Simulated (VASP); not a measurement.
# ZrTi2 (P6/mmm) in VASP: single point with PBEsol

Aim: the single point of ZrTi2 with PBEsol.

Program: VASP 6.6.1. These are calculated values, not measurements. Logs are shortened: lines on timing, memory, paths and dates and some standing lists are left out, and cuts for length are marked.

## (1) The cell of the first run

It takes space group P6/mmm (No. 191, hexagonal). The conventional cell has a = 4.724 Å, b = 4.724 Å, c = 3.003 Å, α = 90.00°, β = 90.00°, γ = 120.00°. Within 4.0 Å of Zr (site symmetry 6/mmm) lie 2 Zr at 3.00 Å and 12 Ti at 3.11 Å. Ti (site symmetry -6m2) has 5 Ti at 2.73 to 3.00 Å and 6 Zr at 3.11 Å within 3.6 Å.

## (2) Single point, PBEsol

INCAR reads:

```
ALGO = Normal
EDIFF = 1E-6
ENCUT = 500
GGA = PS
GGA_COMPAT = False
ISIF = 2
ISMEAR = 0
LASPH = True
LCHARG = True
LELF = True
LREAL = False
LVHAR = True
LWAVE = False
NBANDS = 25
NELM = 120
PREC = Accurate
SIGMA = 0.1
```

KPOINTS reads:

```
k-points
0
Gamma
  6 6 6
```

POSCAR reads:

```
ZrTi2
1.0
    4.7244142807      0.0000000000      0.0000000000
   -2.3622071403      4.0914627851      0.0000000000
    0.0000000000      0.0000000000      3.0034453200
Zr Ti
1 2
Direct
    0.0000000000      0.0000000000      0.0000000000
    0.6666666700      0.3333333300      0.5000000000
    0.3333333300      0.6666666700      0.5000000000
```

Potentials or basis: VASP PAW PBE potentials, release 64 (Zr_sv, Ti_sv).

Command:

```
$ cat potpaw_PBE.64/Zr_sv/POTCAR potpaw_PBE.64/Ti_sv/POTCAR > POTCAR
$ mpirun -np 1 vasp_std > vasp.out
```

OUTCAR:

```text
EDIFF = 1E-6
   ENCUT = 500
   GGA = PS
   ISIF = 2
   ISMEAR = 0
   LASPH = True
   LREAL = False
   NELM = 120
   PREC = Accurate

 ion  position               nearest neighbor table
   1  0.000  0.000  0.000-   2 3.11   3 3.11   2 3.11   3 3.11   3 3.11   3 3.11   2 3.11   2 3.11
                             2 3.11   2 3.11   3 3.11   3 3.11
   2  0.667  0.333  0.500-   3 2.73   3 2.73   3 2.73   1 3.11   1 3.11   1 3.11   1 3.11   1 3.11
                             1 3.11
   3  0.333  0.667  0.500-   2 2.73   2 2.73   2 2.73   1 3.11   1 3.11   1 3.11   1 3.11   1 3.11
                             1 3.11

  LATTYP: Found a hexagonal cell.
 ALAT       =     4.7244142807
 C/A-ratio  =     0.6357286092

  Lattice vectors:

 A1 = (   4.7244142807,   0.0000000000,   0.0000000000)
 A2 = (  -2.3622071403,   4.0914627851,   0.0000000000)
 A3 = (   0.0000000000,   0.0000000000,   3.0034453200)

Analysis of symmetry for initial positions (statically):
=====================================================================
 Subroutine PRICEL returns:
 Original cell was already a primitive cell.

 Routine SETGRP: Setting up the symmetry group for a
 hexagonal supercell.

 Subroutine GETGRP returns: Found 24 space group operations
 (whereof 24 operations were pure point group operations)
 out of a pool of 24 trial point group operations.

The static configuration has the point symmetry D_6h.

Analysis of symmetry for dynamics (positions and initial velocities):
=====================================================================
 Subroutine PRICEL returns:
 Original cell was already a primitive cell.

 Routine SETGRP: Setting up the symmetry group for a
 hexagonal supercell.

 Subroutine GETGRP returns: Found 24 space group operations
 (whereof 24 operations were pure point group operations)
 out of a pool of 24 trial point group operations.

The dynamic configuration has the point symmetry D_6h.

 Subroutine INISYM returns: Found 24 space group operations
 (whereof 24 operations are pure point group operations),
 and found     1 'primitive' translations

----------------------------------------------------------------------------------------

                                     Primitive cell

  volume of cell :      58.0559

  direct lattice vectors                    reciprocal lattice vectors
     4.724414281  0.000000000  0.000000000     0.211666450  0.122205682  0.000000000
    -2.362207140  4.091462785  0.000000000     0.000000000  0.244411364  0.000000000
     0.000000000  0.000000000  3.003445320     0.000000000  0.000000000  0.332950959

  length of vectors
     4.724414281  4.724414281  3.003445320     0.244411364  0.244411364  0.332950959

  position of ions in fractional coordinates (direct lattice)
     0.000000000  0.000000000  0.000000000
     0.666666670  0.333333330  0.500000000
     0.333333330  0.666666670  0.500000000

  ion indices of the primitive-cell ions
   primitive index   ion index
                 1           1
                 2           2
                 3           3

----------------------------------------------------------------------------------------

 KPOINTS: k-points

Automatic generation of k-mesh.
 Grid dimensions read from file:
 generate k-points for:    6    6    6

 Generating k-lattice:

  Cartesian coordinates                     Fractional coordinates (reciprocal lattice)
     0.035277742  0.020367614  0.000000000     0.166666667  0.000000000  0.000000000
     0.000000000  0.040735227  0.000000000     0.000000000  0.166666667  0.000000000
     0.000000000  0.000000000  0.055491827     0.000000000  0.000000000  0.166666667

  Length of vectors
     0.040735227  0.040735227  0.055491827

  Shift w.r.t. Gamma in fractional coordinates (k-lattice)
     0.000000000  0.000000000  0.000000000

 Subroutine IBZKPT returns following result:
 ===========================================

 Found     28 irreducible k-points:

 Following reciprocal coordinates:
            Coordinates               Weight
  0.000000  0.000000  0.000000      1.000000
  0.166667  0.000000  0.000000      6.000000
  0.333333  0.000000  0.000000      6.000000
  0.500000 -0.000000  0.000000      3.000000
  0.166667  0.166667  0.000000      6.000000
  0.333333  0.166667  0.000000     12.000000
[... 16 lines left out ...]
  0.166667  0.000000  0.500000      6.000000
  0.333333  0.000000  0.500000      6.000000
 [... further k-points ...]
   k-points           NKPTS =     28   k-points in BZ     NKDIM =     28   number of bands    NBANDS=     25
   number of dos      NEDOS =    301   number of ions     NIONS =      3
   total plane-waves  NPLWV =  31104
   dimension x,y,z NGX =    36 NGY =   36 NGZ =   24
   dimension x,y,z NGXF=    72 NGYF=   72 NGZF=   48
   ions per type =               1   2
   NGX,Y,Z   is equivalent  to a cutoff of  12.67, 12.67, 13.28 a.u.
   NGXF,Y,Z  is equivalent  to a cutoff of  25.34, 25.34, 26.57 a.u.
 SYSTEM =  unknown system
   PREC   = accura    normal or accurate (medium, high low for compatibility)
   ISTART =      0    job   : 0-new  1-cont  2-samecut
   ICHARG =      2    charge: 1-file 2-atom 10-const
   ISPIN  =      1    spin polarized calculation?
   LNONCOLLINEAR =      F non collinear calculations
   LSORBIT =      F    spin-orbit coupling
   LASPH  =      T    aspherical Exc in radial PAW
   ENCUT  =  500.0 eV  36.75 Ry    6.06 a.u.   8.61  8.61  5.48*2*pi/ulx,y,z
   NELM   =    120;   NELMIN=  2; NELMDL= -5     # of ELM steps
   EDIFF  = 0.1E-05   stopping-criterion for ELM
   LREAL  =      F    real-space projection
   EDIFFG = 0.1E-04   stopping-criterion for IOM
   NSW    =      0    number of steps for IOM
   IBRION =     -1    ionic relax: 0-MD 1-quasi-New 2-CG
   NFREE  =      0    steps in history (QN), initial steepest desc. (CG)
   ISIF   =      2    stress and relaxation
   ISYM   =      2    0-nonsym 1-usesym 2-fastsym
   POTIM  = 0.5000    time-step for ionic-motion
   TEBEG  =    0.0;   TEEND  =   0.0 temperature during run
   PSTRESS=    0.0 pullay stress
   NELECT =      36.0000    total number of electrons
   NUPDOWN=      -1.0000    fix difference up-down
   EMIN   =  10.00;   EMAX   =-10.00  energy-range for DOS
   EFERMI =   0.00;   METHOD = LEGACY
   ISMEAR =     0;   SIGMA  =   0.10  broadening in eV -4-tet -1-fermi 0-gaus
   EFERMI_NEDOS =   21; number of points for ismear=-14 and -15
   IALGO  =     38    algorithm
   IMIX   =      4    mixing-type and parameters
     AMIX     =   0.40;   BMIX     =  1.00
     AMIX_MAG =   1.60;   BMIX_MAG =  1.00
  volume/ion in A,a.u.               =      19.35       130.59
  Fermi-wavevector in a.u.,A,eV,Ry     =   1.396026  2.638107 26.516246  1.948889
  Thomas-Fermi vector in A             =   2.519421
   LORBIT       =      0    0 simple, 1 ext, 2 COOP (PROOUT), +10 PAW based schemes
   GGA     = PS    functional components
   LHFCALC =     F    Hartree Fock is set to
   AEXX    =    0.0000 exact exchange contribution
   IVDW    =     0    specifies the selected vdW correction
   LEPSILON=     F    determine dielectric tensor
   LRPA    =     F    only Hartree local field effects (RPA)
 non-spin polarized calculation
 Gauss-broadening in eV      SIGMA  =   0.10
  energy-cutoff  :      500.00
  volume of cell :       58.06
 maximum number of plane-waves:      1493
 NGX is ok and might be reduce to    36
   NGX = 17   NGY = 17   NGZ = 11

 number of electron      36.0000002 magnetization

 Free energy of the ion-electron system (eV)
  ---------------------------------------------------
  ext. energy  EPLUGINS =         0.00000000
  ---------------------------------------------------
  free energy    TOTEN  =       -25.64342625 eV

  energy without entropy =      -25.62191091  energy(sigma->0) =      -25.63266858

 E-fermi :   8.3889     XC(G=0): -11.4552

 val. band max:        8.3635538271   @ k =   0.0000   0.0000   0.0000
 cond. band min:       8.4469936106   @ k =   0.1667   0.0000   0.0000
 fundamental gap:      0.0834397835
 Fermi energy:         8.3888518741

 k-point     1 :       0.0000    0.0000    0.0000
  band No.  band energies     occupation
      1     -48.1470      2.00000
      2     -48.0187      2.00000
      3     -40.0961      2.00000
      4     -24.6424      2.00000
      5     -24.6424      2.00000
      6     -24.3780      2.00000
[... 17 lines left out ...]
     24       9.8888      0.00000
     25      10.3524      0.00000

 k-point     2 :       0.1667    0.0000    0.0000
  band No.  band energies     occupation
      1     -48.1394      2.00000
      2     -48.0264      2.00000
      3     -40.0963      2.00000
      4     -24.6548      2.00000
      5     -24.6248      2.00000
      6     -24.3723      2.00000
[... 17 lines left out ...]
     24      10.0604      0.00000
     25      10.6900      0.00000

 k-point     3 :       0.3333    0.0000    0.0000
  band No.  band energies     occupation
      1     -48.1200      2.00000
      2     -48.0460      2.00000
      3     -40.0968      2.00000
      4     -24.6775      2.00000
      5     -24.5773      2.00000
      6     -24.3574      2.00000
[... 17 lines left out ...]
     24      10.7350      0.00000
     25      10.8026      0.00000

 k-point     4 :       0.5000   -0.0000    0.0000
  band No.  band energies     occupation
      1     -48.1043      2.00000
      2     -48.0617      2.00000
      3     -40.0970      2.00000
      4     -24.6881      2.00000
      5     -24.5422      2.00000
      6     -24.3456      2.00000
[... 17 lines left out ...]
     24      10.3824      0.00000
     25      11.2464      0.00000

 k-point     5 :       0.1667    0.1667    0.0000
  band No.  band energies     occupation
      1     -48.1257      2.00000
      2     -48.0402      2.00000
      3     -40.0967      2.00000
      4     -24.6731      2.00000
      5     -24.5883      2.00000
      6     -24.3618      2.00000
[... 17 lines left out ...]
     24      10.5166      0.00000
     25      10.8381      0.00000

 k-point     6 :       0.3333    0.1667    0.0000
  band No.  band energies     occupation
      1     -48.1043      2.00000
      2     -48.0617      2.00000
      3     -40.0970      2.00000
      4     -24.6902      2.00000
      5     -24.5279      2.00000
      6     -24.3510      2.00000
[... 17 lines left out ...]
     24      10.3829      0.00000
     25      11.2016      0.00000
[... 393 lines left out ...]
 k-point    21 :       0.3333    0.3333    0.3333
  band No.  band energies     occupation
      1     -48.0621      2.00000
      2     -48.0621      2.00000
      3     -40.0228      2.00000
      4     -24.6761      2.00000
      5     -24.5282      2.00000
      6     -24.5282      2.00000
[... 17 lines left out ...]
     24      10.5316      0.00000
     25      11.7808      0.00000

 k-point    22 :       0.0000    0.0000    0.5000
  band No.  band energies     occupation
      1     -48.1176      2.00000
      2     -47.9921      2.00000
      3     -39.9983      2.00000
      4     -24.6512      2.00000
      5     -24.6076      2.00000
      6     -24.6076      2.00000
[... 17 lines left out ...]
     24      12.4372      0.00000
     25      12.4372      0.00000

 k-point    23 :       0.1667    0.0000    0.5000
  band No.  band energies     occupation
      1     -48.1103      2.00000
      2     -47.9996      2.00000
      3     -39.9982      2.00000
      4     -24.6453      2.00000
      5     -24.6175      2.00000
      6     -24.5889      2.00000
[... 17 lines left out ...]
     24      12.0167      0.00000
     25      12.0423      0.00000

 k-point    24 :       0.3333    0.0000    0.5000
  band No.  band energies     occupation
      1     -48.0913      2.00000
      2     -48.0188      2.00000
      3     -39.9978      2.00000
      4     -24.6360      2.00000
      5     -24.6292      2.00000
      6     -24.5535      2.00000
[... 17 lines left out ...]
     24      11.2419      0.00000
     25      11.5339      0.00000

 [... further k-points ...]
[... 5 lines left out ...]
  --------------------------------------------------------------------------------------
  -------------------------------------------------------------------------------------
  Total       -1.5172309     -1.5172309     -1.1097222     -0.0000000      0.0000000     -0.0000000
  in kB      -41.8712520    -41.8712520    -30.6251729     -0.0000000      0.0000000     -0.0000000
  external PRESSURE =     -38.1225590 kB  Pullay stress =       0.0000000 kB

 VOLUME and BASIS-vectors are now :
 -----------------------------------------------------------------------------
  energy-cutoff  :      500.00
  volume of cell :       58.06
      direct lattice vectors                 reciprocal lattice vectors
     4.724414281  0.000000000  0.000000000     0.211666450  0.122205682  0.000000000
    -2.362207140  4.091462785  0.000000000     0.000000000  0.244411364  0.000000000
     0.000000000  0.000000000  3.003445320     0.000000000  0.000000000  0.332950959

 POSITION                                       TOTAL-FORCE (eV/Angst)
 -----------------------------------------------------------------------------------
      0.00000      0.00000      0.00000        -0.000000      0.000000      0.000000
      2.36221      1.36382      1.50172         0.000000     -0.000000      0.000000
     -0.00000      2.72764      1.50172        -0.000000      0.000000      0.000000
 -----------------------------------------------------------------------------------
    total drift:                               -0.000000      0.000000      0.000000

  FREE ENERGIE OF THE ION-ELECTRON SYSTEM (eV)
  ---------------------------------------------------
  free  energy   TOTEN  =       -25.6434262468 eV

  energy  without entropy=      -25.6219109142  energy(sigma->0) =      -25.63266858
```

It took 60 s on 1 thread of Intel Xeon 8481C, shared host; peak memory 0.19 GiB.

What came out:

```
Free energy            : -25.6434 eV
Pressure               : -3.8 GPa
Band gap on the k mesh : zero (bands 18 and 19 overlap by 0.17 eV)
```

Levels at points of the mesh, in eV from the Fermi level:
```
           k point  band 14  band 15  band 16  band 17  band 18  band 19  band 20  band 21  band 22  band 23
(0.00, 0.00, 0.00)    -2.20    -0.96    -0.96    -0.29    -0.29    -0.03     0.88     1.38     1.38     1.50
(0.50, 0.00, 0.00)    -3.30    -2.79    -0.41    -0.37    -0.30     0.10     0.66     0.81     1.33     1.63
(0.00, 0.00, 0.50)    -2.09    -2.08    -2.01    -2.01    -2.01     1.01     1.01     1.18     1.18     3.64
(0.50, 0.00, 0.50)    -2.36    -1.49    -1.33    -0.57    -0.52     0.45     0.86     0.89     1.00     2.28
```

Caveat: the cell stands under tension; the PAW data sets were made with another functional, which shifts forces and pressure a little.

The gap in the log of VASP goes by the Fermi energy; the results here count the filled bands.